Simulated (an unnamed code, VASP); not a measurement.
One calculation of Si, two programs

File INCAR:

```
  PREC = Accurate
  ENCUT = 500
  EDIFF = 1E-6
  ISMEAR = 1
  SIGMA = 0.1
  LREAL = F
  LASPH = T
  NELM = 120
  ALGO = Normal
  ISIF = 2
  LWAVE = F
  LCHARG = F
  GGA = PE
  NBANDS = 11
  GGA_COMPAT = F
```

The input KPOINTS:

```
Automatic mesh
0
Gamma
  8 8 8
```

POSCAR

```
Si
1.0
    0.0000000000      2.7218511865      2.7218511865
    2.7218511865      0.0000000000      2.7218511865
    2.7218511865      2.7218511865      0.0000000000
Si
2
Direct
    0.2500000000      0.2500000000      0.2500000000
    0.0000000000      0.0000000000      0.0000000000
```

Input for the unnamed code:

```yaml
crystal:
  lattice:
    - [0.0, 2.7218511865, 2.7218511865]
    - [2.7218511865, 0.0, 2.7218511865]
    - [2.7218511865, 2.7218511865, 0.0]
  atoms:
    - { symbol: Si, position: [0.25, 0.25, 0.25] }
    - { symbol: Si, position: [0.0, 0.0, 0.0] }
basis:
  ecutrho_ratio: 5
kpoints:
  mp_grid: { grid: [8, 8, 8] }
hamiltonian:
  xc: pbe
  pseudopotentials: { kind: nc }
scf:
  occupations: { method: methfessel_paxton }
output:
  forces: true
  stress: true
  eigenvalues: true
```

Alike in both runs: task single point; functional PBE; k mesh 8 × 8 × 8; no spin polarisation.

|  | VASP | unnamed code |
| --- | --- | --- |
| version | VASP 6.6.1 | unnamed code |
| potentials or method | VASP PAW PBE potentials, release 64 (Si) | scalar-relativistic, plane waves, norm-conserving potentials |
| plane-wave cutoff (eV) | 500 | 490 |
| occupations | methfessel-paxton of order 1, width 0.1 eV | methfessel-paxton of order 1 |
| valence electrons in the cell | 8 | 8 |

VASP gave:

* gap on the k mesh at the Fermi level (eV): 0.63
* least direct gap on the mesh (eV): 2.56
* pressure (GPa): 1.3

What did the unnamed code give for the same quantities?

gap on the k mesh at the Fermi level (eV): 0.62; least direct gap on the mesh (eV): 2.55; pressure (GPa): 1.3.

Cost of the runs:

|  | unnamed code | VASP |
| --- | --- | --- |
| wall time | 1.3 s | not given |
| run on | 1 thread | 1 core |
| processor | Arm Neoverse N1 | AMD EPYC 9R45 (Zen 5) |
| launch command | `dft run input.yaml --threads 1 --pin off --max-ram 1331MiB --backend cpu --events-out ev --progress --plain --runs-dir out` | `mpirun -np 1 vasp_std > vasp.out` |

Each time is that of a single run on a shared host, so it is rough. A run may also have computed things that aren't shown. The unnamed code was a development build.
